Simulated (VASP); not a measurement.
# A VASP study of Ti2Te2P (r2SCAN): structure first, properties next, part 3 of 6

What structure and properties does r2SCAN give Ti2Te2P, and how near are they to the measured ones? The start is a computed cell from the Materials Project.

VASP 6.6.1; r2SCAN, no spin polarisation; plane waves and PAW (Ti_sv, Te, P).

Still holding for the runs below: This run has no spin polarisation, although Ti can carry a moment. Its electron count is odd, so without a moment it is a metal by construction.

So far. Step 2 (Relaxing cell and atoms (r2SCAN)): It ends with a largest force of 0.009 eV/Å and a pressure of -0.02 GPa. Step 3 (Single point with fields (r2SCAN)): In this run the pressure is -0.02 GPa, small enough to go on. The relaxed cell has a = 3.651, c = 29.701 Å (conventional setting).

## 4. Band structure (r2SCAN)

Levels along the symmetry lines show where the bands peak and cross; KPOINTS_OPT computes them in the converged potential.

INCAR reads:

```
SYSTEM = Ti2Te2P
PREC = Accurate
ENCUT = 400
EDIFF = 1E-06
NELM = 100
ISMEAR = 0
SIGMA = 0.05
LREAL = .FALSE.
ALGO = Normal
METAGGA = R2SCAN
LASPH = .TRUE.
NBANDS = 35
LORBIT = 11
LWAVE = .FALSE.
LCHARG = .FALSE.
KPAR = 4
```

POSCAR reads:

```
Ti2Te2P
1.0
    1.8255097304      3.1618756026      0.0000000000
   -1.8255097304      3.1618756026      0.0000000000
    0.0000000000     -2.1079170684      9.9003859843
Ti Te P
2 2 1
Direct
    0.6221403776      0.6221403776      0.8664211327
    0.3778596224      0.3778596224      0.1335788673
    0.2278490104      0.2278490104      0.6835470311
    0.7721509896      0.7721509896      0.3164529689
    0.0000000000      0.0000000000      0.0000000000
```

KPOINTS reads:

```
Automatic mesh
0
Gamma
8 8 8
0 0 0
```

KPOINTS_OPT reads:

```
Line mode
16
Line-mode
Reciprocal
  0.00000000   0.00000000   0.00000000 GAMMA
  0.00000000   0.50000000   0.00000000 L

  0.00000000   0.50000000   0.00000000 L
 -0.34844393   0.32577804   0.17422196 B1

 -0.32577804   0.32577804   0.50000000 B
  0.00000000   0.00000000   0.50000000 Z

  0.00000000   0.00000000   0.50000000 Z
  0.00000000   0.00000000   0.00000000 GAMMA

  0.00000000   0.00000000   0.00000000 GAMMA
 -0.33711098   0.33711098   0.00000000 X

 -0.33711098   0.32577804   0.33711098 Q
 -0.50000000   0.00000000   0.50000000 F

 -0.50000000   0.00000000   0.50000000 F
 -0.48866705   0.00000000   0.66288902 P1

 -0.48866705   0.00000000   0.66288902 P1
  0.00000000   0.00000000   0.50000000 Z

  0.00000000   0.50000000   0.00000000 L
  0.00000000   0.48866705   0.33711098 P
```

Potentials, in the order of the species: Ti_sv, Te and P (PBE family, release 64).

The run is started by

```sh
mpirun -np 4 vasp_std
```

Output:

```text
[banner, memory and clock lines left out]
running    4 mpi-ranks, on    1 nodes
 distrk:  each k-point on    1 cores,    4 groups
 distr:  one band on    1 cores,    1 groups

 POSCAR found type information on POSCAR TiTeP
 POSCAR found :  3 types and       5 ions
 [... a notice as in an earlier step ...]

 LDA part: xc-table for (None), standard interpolation
 POSCAR, INCAR and KPOINTS ok, starting setup
 FFT: planning ... GRIDC
 FFT: planning ... GRID_SOFT
 FFT: planning ... GRID
 WAVECAR not read
 entering main loop
       N       E                     dE             d eps       ncg     rms          rms(c)
DAV:   1     0.328466366230E+03    0.32847E+03   -0.16362E+04  4598   0.988E+02
DAV:   2    -0.542918845032E+02   -0.38276E+03   -0.36680E+03  4731   0.328E+02
DAV:   3    -0.983607997455E+02   -0.44069E+02   -0.42928E+02  6939   0.102E+02
DAV:   4    -0.103535824734E+03   -0.51750E+01   -0.50864E+01  6956   0.289E+01
DAV:   5    -0.103827090964E+03   -0.29127E+00   -0.29113E+00  6223   0.576E+00    0.188E+01
DAV:   6    -0.916391947109E+02    0.12188E+02   -0.27030E+01  5546   0.435E+01    0.958E+00
DAV:   7    -0.910481316320E+02    0.59106E+00   -0.68668E+00  6007   0.180E+01    0.624E+00
DAV:   8    -0.908496381652E+02    0.19849E+00   -0.97091E-01  5926   0.611E+00    0.287E+00
DAV:   9    -0.908827479225E+02   -0.33110E-01   -0.13655E-01  6051   0.194E+00    0.786E-01
DAV:  10    -0.908767864277E+02    0.59615E-02   -0.30599E-02  5685   0.125E+00    0.333E-01
DAV:  11    -0.908774489257E+02   -0.66250E-03   -0.17048E-03  5980   0.265E-01    0.285E-01
DAV:  12    -0.908775706371E+02   -0.12171E-03   -0.46155E-04  6287   0.131E-01    0.172E-01
DAV:  13    -0.908776720783E+02   -0.10144E-03   -0.25024E-04  5405   0.913E-02    0.464E-02
DAV:  14    -0.908776738372E+02   -0.17589E-05   -0.36967E-05  6362   0.362E-02    0.247E-02
DAV:  15    -0.908776738482E+02   -0.10980E-07   -0.64182E-06  5195   0.171E-02
   1 F= -.90877674E+02 E0= -.90876270E+02  d E =-.280795E-02
 Start KPOINTS_OPT (optional k-point list driver)
k-point batch [1-65\144]
       N       E                     dE             ncg
DAV:   1    -0.425921336079E+04   -0.45188E+05     4582
DAV:   2    -0.287664864439E+05   -0.24507E+05     4790
DAV:   3    -0.314978097796E+05   -0.27313E+04     6547
DAV:   4    -0.318367008359E+05   -0.33889E+03     7065
DAV:   5    -0.318551356841E+05   -0.18435E+02     6113
DAV:   6    -0.318553633852E+05   -0.22770E+00     6268
DAV:   7    -0.318553699829E+05   -0.65977E-02     6272
DAV:   8    -0.318553700584E+05   -0.75521E-04     6153
DAV:   9    -0.318553700597E+05   -0.12991E-05     4095
DAV:  10    -0.318553700600E+05   -0.24288E-06     3873
[...]
k-point batch [131-144\144]
       N       E                     dE             ncg
DAV:   1     0.510208319983E+05   -0.17617E+05      996
DAV:   2     0.458313549429E+05   -0.51895E+04     1052
DAV:   3     0.452435057336E+05   -0.58785E+03     1384
DAV:   4     0.451795632225E+05   -0.63943E+02     1520
DAV:   5     0.451759794249E+05   -0.35838E+01     1278
DAV:   6     0.451759376347E+05   -0.41790E-01     1304
DAV:   7     0.451759366080E+05   -0.10267E-02     1334
DAV:   8     0.451759365946E+05   -0.13406E-04     1336
DAV:   9     0.451759365943E+05   -0.23332E-06      825
```

Wall time 3.3 min (4 MPI ranks of Intel Xeon 6975P-C (Granite Rapids), shared host); peak memory 1.5 GiB; 13 min of CPU time.

OUTCAR, selected parts (step 4):

```text
The static configuration has the point symmetry D_3d.

 Found     65 irreducible k-points:

   k-points           NKPTS =     65   k-points in BZ     NKDIM =     65   number of bands    NBANDS=     35

   NELECT =      41.0000    total number of electrons

 E-fermi :   7.0363

 k-point     1 :       0.0000    0.0000    0.0000
  band No.  band energies     occupation
    ...
     16       6.1887      2.00000
     17       6.1888      2.00000
     18       6.6970      2.00000
     19       6.9508      1.98433
     20       6.9509      1.98429
     21       7.2712      0.00000
     22       8.1349      0.00000
     23       8.1349      0.00000
     24       8.4510      0.00000
     25       8.4510      0.00000
    ...

 k-point     2 :       0.1250    0.0000    0.0000
  band No.  band energies     occupation
    ...
     16       5.4021      2.00000
     17       6.1760      2.00000
     18       6.2504      2.00000
     19       6.6944      2.00000
     20       6.7435      2.00000
     21       7.0904      0.12551
     22       7.9655      0.00000
     23       8.0034      0.00000
     24       8.3791      0.00000
     25       8.7720      0.00000
    ...

  Total       -0.0120102     -0.0120102      0.0657233      0.0000000      0.0000000      0.0000000
  in kB       -0.1683647     -0.1683647      0.9213376      0.0000000      0.0000000      0.0000000
  external PRESSURE =       0.1948694 kB  Pullay stress =       0.0000000 kB

 POSITION                                       TOTAL-FORCE (eV/Angst)
 -----------------------------------------------------------------------------------
      0.00000      2.10792      8.57790        -0.000000      0.000000     -0.009536
      0.00000      2.10792      1.32248        -0.000000     -0.000000      0.009536
      0.00000      0.00000      6.76738        -0.000000      0.000000     -0.008408
      0.00000      4.21583      3.13301        -0.000000     -0.000000      0.008408
      0.00000      0.00000      0.00000         0.000000     -0.000000      0.000000
 -----------------------------------------------------------------------------------
    total drift:                                0.000000      0.000000      0.000000

  FREE ENERGIE OF THE ION-ELECTRON SYSTEM (eV)
  ---------------------------------------------------
  free  energy   TOTEN  =       -90.8776738482 eV

  energy  without entropy=      -90.8748659011  energy(sigma->0) =      -90.87626987

 total charge
# of ion       s       p       d       tot
------------------------------------------
    1        2.159   6.138   1.891  10.188
    2        2.159   6.138   1.891  10.188
    3        1.394   2.028   0.039   3.461
    4        1.394   2.028   0.039   3.461
    5        1.022   1.598   0.000   2.620
--------------------------------------------------
tot          8.128  17.929   3.861  29.918

[... 7 parts as in an earlier step ...]

[... 5 further parts left out ...]
```

Spin-orbit coupling is off here; with elements this heavy it splits and shifts levels by tenths of an eV or more. The cell is typed on its shortest vectors, so the axes of tensors and the coordinates of k-points follow the printed cell and not the standard setting.

Numbers from this step:

| Property | Result |
| --- | --- |
| SCF cycles | 15 |
| bands | 35 |
| pressure | 0.01949 GPa |

The electronic bands at the labelled points (eV, zero at the Fermi level; # counts the bands kept):

| point | #6 | #7 | #8 | #9 | #10 | #11 | #12 | #13 |
| --- | --- | --- | --- | --- | --- | --- | --- | --- |
| Γ | -0.85 | -0.34 | -0.09 | -0.09 | 0.24 | 1.10 | 1.10 | 1.41 |
| 0.47 of the way | -2.11 | -1.15 | -1.00 | -0.59 | -0.31 | 0.84 | 1.08 | 1.50 |
| L | -2.84 | -1.51 | -1.34 | -1.08 | -0.80 | 1.41 | 1.41 | 1.44 |
| 0.47 of the way | -2.72 | -2.19 | -2.13 | -1.74 | -0.10 | 1.39 | 1.51 | 1.59 |
| B1 | -3.26 | -2.82 | -2.19 | -2.16 | 0.98 | 0.98 | 1.08 | 1.70 |
| jump to B | -3.26 | -2.82 | -2.19 | -2.16 | 0.98 | 0.98 | 1.08 | 1.70 |
| 0.47 of the way | -1.93 | -1.74 | -1.56 | -1.30 | 0.18 | 0.38 | 1.42 | 1.74 |
| Z | -0.83 | -0.83 | -0.09 | -0.09 | 0.57 | 1.07 | 1.07 | 1.36 |
| 0.47 of the way | -0.84 | -0.84 | -0.09 | -0.09 | 0.48 | 1.08 | 1.08 | 1.38 |
| Γ | -0.85 | -0.34 | -0.09 | -0.09 | 0.24 | 1.10 | 1.10 | 1.41 |
| 0.53 of the way | -2.42 | -1.70 | -1.66 | -1.44 | 0.44 | 0.55 | 1.40 | 1.49 |
| X | -3.26 | -2.82 | -2.21 | -2.15 | 0.95 | 1.05 | 1.05 | 1.70 |
| jump to Q | -3.26 | -2.82 | -2.21 | -2.15 | 0.95 | 1.05 | 1.05 | 1.70 |
| 0.53 of the way | -2.49 | -2.43 | -2.17 | -1.83 | 0.12 | 1.33 | 1.43 | 1.53 |
| F | -2.52 | -2.31 | -1.23 | -0.95 | -0.77 | 1.42 | 1.44 | 1.44 |
| 0.47 of the way | -2.59 | -2.21 | -1.24 | -0.94 | -0.78 | 1.42 | 1.43 | 1.45 |
| P1 | -2.68 | -2.00 | -1.27 | -0.90 | -0.83 | 1.41 | 1.42 | 1.45 |
| 0.47 of the way | -2.04 | -1.28 | -1.12 | -0.58 | -0.56 | 0.89 | 1.19 | 1.54 |
| Z | -0.83 | -0.83 | -0.09 | -0.09 | 0.57 | 1.07 | 1.07 | 1.36 |
| jump to L | -2.84 | -1.51 | -1.34 | -1.08 | -0.80 | 1.41 | 1.41 | 1.44 |
| 0.47 of the way | -2.80 | -1.67 | -1.32 | -0.98 | -0.83 | 1.41 | 1.42 | 1.44 |
| P | -2.68 | -2.00 | -1.27 | -0.90 | -0.83 | 1.41 | 1.42 | 1.45 |

Of the projections kept (Ti, Te, P), the largest for each band there; the rest of the weight can lie on other orbitals:

| point | #6 | #7 | #8 | #9 | #10 | #11 | #12 | #13 |
| --- | --- | --- | --- | --- | --- | --- | --- | --- |
| Γ | Ti 0.73 | Te 0.63 | Ti 0.99 | Ti 0.99 | Ti 0.97 | Ti 0.69 | Ti 0.69 | Ti 0.49 |
| L | Te 0.65 | Te 0.71 | Te 0.56 | Ti 0.87 | Te 0.73 | Ti 0.94 | Ti 0.95 | Ti 0.99 |
| B1 | Te 0.76 | Ti 0.42 | Te 0.58 | Te 0.60 | Ti 0.91 | Ti 0.91 | Ti 0.93 | Ti 0.96 |
| B | Te 0.76 | Ti 0.42 | Te 0.58 | Te 0.60 | Ti 0.91 | Ti 0.91 | Ti 0.93 | Ti 0.96 |
| Z | Ti 0.73 | Ti 0.73 | Ti 0.99 | Ti 0.99 | Ti 0.88 | Ti 0.57 | Ti 0.57 | Ti 0.61 |
| Γ | Ti 0.73 | Te 0.63 | Ti 0.99 | Ti 0.99 | Ti 0.97 | Ti 0.69 | Ti 0.69 | Ti 0.49 |

There is no gap at this level.

## 5. Density of states (r2SCAN)

A density of states needs more k-points than a total energy; ISMEAR = -5 takes tetrahedra, and LORBIT projects the states on the PAW spheres. The mesh is finer than in the run before.

INCAR, as its differences from that of step 4:

```diff
@@ -5,3 +5,3 @@
 NELM = 100
-ISMEAR = 0
+ISMEAR = -5
 SIGMA = 0.05
@@ -16 +16,2 @@
 KPAR = 4
+NEDOS = 2001
```

POSCAR is that of step 4.

KPOINTS reads:

```
Automatic mesh
0
Gamma
12 12 12
0 0 0
```

The run is started by

```sh
mpirun -np 4 vasp_std
```

Output:

```text
[... set-up lines as in an earlier step ...]
 entering main loop
       N       E                     dE             d eps       ncg     rms          rms(c)
DAV:   1     0.328691609558E+03    0.32869E+03   -0.16417E+04 13318   0.990E+02
DAV:   2    -0.546875503769E+02   -0.38338E+03   -0.36789E+03 13779   0.328E+02
DAV:   3    -0.984331093793E+02   -0.43746E+02   -0.42652E+02 20181   0.102E+02
DAV:   4    -0.103531943762E+03   -0.50988E+01   -0.50097E+01 20197   0.286E+01
DAV:   5    -0.103813189491E+03   -0.28125E+00   -0.28112E+00 18002   0.566E+00    0.188E+01
DAV:   6    -0.916399002321E+02    0.12173E+02   -0.27435E+01 16227   0.435E+01    0.954E+00
DAV:   7    -0.910449467612E+02    0.59495E+00   -0.69819E+00 17384   0.179E+01    0.621E+00
DAV:   8    -0.908550188329E+02    0.18993E+00   -0.94942E-01 17463   0.605E+00    0.286E+00
DAV:   9    -0.908878541046E+02   -0.32835E-01   -0.13499E-01 17645   0.193E+00    0.791E-01
DAV:  10    -0.908818129317E+02    0.60412E-02   -0.29616E-02 16618   0.124E+00    0.323E-01
DAV:  11    -0.908824488403E+02   -0.63591E-03   -0.16662E-03 17659   0.262E-01    0.285E-01
DAV:  12    -0.908825620861E+02   -0.11325E-03   -0.50354E-04 18235   0.139E-01    0.165E-01
DAV:  13    -0.908826475628E+02   -0.85477E-04   -0.24316E-04 15986   0.921E-02    0.461E-02
DAV:  14    -0.908826510305E+02   -0.34678E-05   -0.37867E-05 18794   0.368E-02    0.250E-02
DAV:  15    -0.908826496738E+02    0.13567E-05   -0.65866E-06 15140   0.181E-02    0.820E-03
DAV:  16    -0.908826493290E+02    0.34474E-06   -0.11960E-06 10642   0.686E-03
   1 F= -.90882649E+02 E0= -.90882649E+02  d E =0.000000E+00
 -----------------------------------------------------------------------------
|                                                                             |
|           W    W    AA    RRRRR   N    N  II  N    N   GGGG   !!!           |
|           W    W   A  A   R    R  NN   N  II  NN   N  G    G  !!!           |
|           W    W  A    A  R    R  N N  N  II  N N  N  G       !!!           |
|           W WW W  AAAAAA  RRRRR   N  N N  II  N  N N  G  GGG   !            |
|           WW  WW  A    A  R   R   N   NN  II  N   NN  G    G                |
|           W    W  A    A  R    R  N    N  II  N    N   GGGG   !!!           |
|                                                                             |
|     Tetrahedron method does not include variations of the Fermi             |
|     occupations, so forces and stress will be inaccurate. We suggest        |
|     using a different smearing scheme ISMEAR = 1 or 2 for metals in         |
|     relaxations.                                                            |
|                                                                             |
 -----------------------------------------------------------------------------
```

Elapsed: 3.6 min, on 4 MPI ranks; peak memory 2.1 GiB.

Parts of OUTCAR (step 5):

```text
   k-points           NKPTS =    189   k-points in BZ     NKDIM =    189   number of bands    NBANDS=     35

   NELECT =      41.0000    total number of electrons

 E-fermi :   7.0574

 k-point     1 :       0.0000    0.0000    0.0000
  band No.  band energies     occupation
    ...
     16       6.1919      2.00000
     17       6.1921      2.00000
     18       6.6975      2.00000
     19       6.9518      2.00000
     20       6.9519      2.00000
     21       7.2747      0.00000
     22       8.1384      0.00000
     23       8.1384      0.00000
     24       8.4531      0.00000
     25       8.4531      0.00000
    ...

  Total       -0.0049194     -0.0049194      0.0422497      0.0000000      0.0000000     -0.0000000
  in kB       -0.0689627     -0.0689627      0.5922749      0.0000000      0.0000000     -0.0000000
  external PRESSURE =       0.1514499 kB  Pullay stress =       0.0000000 kB

 POSITION                                       TOTAL-FORCE (eV/Angst)
 -----------------------------------------------------------------------------------
      0.00000      2.10792      8.57790         0.000000     -0.000000     -0.049053
      0.00000      2.10792      1.32248         0.000000      0.000000      0.049053
      0.00000      0.00000      6.76738         0.000000      0.000000      0.016406
      0.00000      4.21583      3.13301         0.000000     -0.000000     -0.016406
      0.00000      0.00000      0.00000         0.000000     -0.000000      0.000000
 -----------------------------------------------------------------------------------
    total drift:                               -0.000000      0.000000      0.000000

  FREE ENERGIE OF THE ION-ELECTRON SYSTEM (eV)
  ---------------------------------------------------
  free  energy   TOTEN  =       -90.8826493290 eV

  energy  without entropy=      -90.8826493290  energy(sigma->0) =      -90.88264933

[... 6 parts as in an earlier step ...]

[... 10 further parts left out ...]
```

With tetrahedra the forces and stress of a metal are not exact derivatives of the energy.

This step gave:

| Item | Value |
| --- | --- |
| SCF cycles | 16 |
| irreducible k-points | 189 |
| free energy (TOTEN) | -90.8826 eV |
| Fermi energy | 7.057 eV |
| pressure | 0.01514 GPa |
| DOS at the Fermi level | 2.186 states/eV/cell |

The density of states has structure finer than the step of the table below, so its rows give means over 0.5 eV, whole bins alone (the curve runs from -12.0 to 2.49 eV). Peaks (eV: height): total 1.43: 11.2, 1.58: 12.5, 1.81: 11.8, 2.04: 14.3; Ti d 1.43: 8.31, 1.58: 9.37, 1.81: 8.59, 2.04: 10.00; Te p -2.58: 1.24, -2.28: 1.53, -1.98: 1.54, 2.04: 1.13; P p -5.31: 0.488, -4.47: 1.17, -3.19: 1.40, 2.04: 0.220; Ti p -11.14: 0.128, -4.47: 0.253, -3.26: 0.166, -1.98: 0.0912.

States under -12.0 eV and over 2.5 eV are left out. The density of states by energy, zero at the Fermi level; means over each step; 7 of 9 lines; values in states/eV/cell:

| energy (eV) | total | Ti d | Te p | P p | Ti p | Ti s | Te s |
| --- | --- | --- | --- | --- | --- | --- | --- |
| -11.5 | 2.41 | 0.0324 | 0.0134 | 0.00302 | 0.0457 | 0.0359 | 0.885 |
| -11.0 | 5.45 | 0.145 | 0.0202 | 0.00208 | 0.0888 | 0.0240 | 2.32 |
| -10.5 | 1.71 | 0.0330 | 0.00765 | 4.1e-4 | 0.0149 | 0.00202 | 1.07 |
| -10.0 | 0 | 0 | 0 | 0 | 0 | 0 | 0 |
| -9.5 | 0 | 0 | 0 | 0 | 0 | 0 | 0 |
| -9.0 | 0 | 0 | 0 | 0 | 0 | 0 | 0 |
| -8.5 | 0 | 0 | 0 | 0 | 0 | 0 | 0 |
| -8.0 | 0 | 0 | 0 | 0 | 0 | 0 | 0 |
| -7.5 | 0 | 0 | 0 | 0 | 0 | 0 | 0 |
| -7.0 | 0 | 0 | 0 | 0 | 0 | 0 | 0 |
| -6.5 | 0 | 0 | 0 | 0 | 0 | 0 | 0 |
| -6.0 | 0.304 | 0.0216 | 0.0237 | 0.0510 | 0.00395 | 0.0259 | 0.00319 |
| -5.5 | 1.65 | 0.131 | 0.112 | 0.294 | 0.0312 | 0.121 | 0.0230 |
| -5.0 | 2.21 | 0.197 | 0.208 | 0.366 | 0.0509 | 0.116 | 0.0356 |
| -4.5 | 4.59 | 0.358 | 0.806 | 0.550 | 0.152 | 0.110 | 0.0646 |
| -4.0 | 2.34 | 0.294 | 0.465 | 0.242 | 0.0666 | 0.0235 | 0.0151 |
| -3.5 | 4.01 | 0.769 | 0.583 | 0.617 | 0.101 | 0.0212 | 0.0187 |
| -3.0 | 4.41 | 0.901 | 0.780 | 0.588 | 0.0871 | 0.0165 | 0.0199 |
| -2.5 | 3.78 | 0.667 | 1.10 | 0.130 | 0.0611 | 0.0201 | 0.0442 |
| -2.0 | 4.46 | 0.819 | 1.38 | 0.133 | 0.0779 | 0.0241 | 0.0720 |
| -1.5 | 4.03 | 0.925 | 1.25 | 0.0857 | 0.0653 | 0.0209 | 0.0456 |
| -1.0 | 3.10 | 0.994 | 0.821 | 0.0467 | 0.0398 | 0.0132 | 0.0205 |
| -0.5 | 2.21 | 0.875 | 0.426 | 0.0461 | 0.0299 | 0.00731 | 0.0105 |
| 0.0 | 2.12 | 1.12 | 0.221 | 0.0366 | 0.0147 | 0.00795 | 0.00770 |
| 0.5 | 1.71 | 1.04 | 0.138 | 0.0296 | 0.00755 | 0.00491 | 0.00436 |
| 1.0 | 3.67 | 2.60 | 0.215 | 0.0420 | 0.0122 | 0.00651 | 0.00705 |
| 1.5 | 8.83 | 6.53 | 0.419 | 0.108 | 0.0364 | 0.0453 | 0.0414 |
| 2.0 | 8.31 | 5.68 | 0.730 | 0.158 | 0.0535 | 0.0834 | 0.0341 |

The finer mesh and the other smearing move the Fermi level by +0.02 eV from the 8×8×8 run, a small shift, which tests the Fermi level alone. Of the states within 0.3 eV of the Fermi level, the largest shares in the PAW spheres are Ti d 53 % and Te p 10 %. The rest lies in smaller channels or between the spheres.

[end of part 3 of 6]

[Lines on the potential files, build, host, timing and source positions are cut from VASP's logs without a mark.]

[Logs are printed without paths, hosts, clocks, repeated set-up lines and the standing remarks that a program may print on its own settings, such as how far it seeks lower states.]

[Hosts, paths, dates, database ids (printed as entryN), source tags and the programs' standing remarks are cut or masked in the printed files.]

[A measured line is paired with the nearest computed mode of its activity, which favours agreement.]

[In band tables of VASP the shares of atoms and orbitals are scaled to a sum of 1 inside the atoms' spheres.]
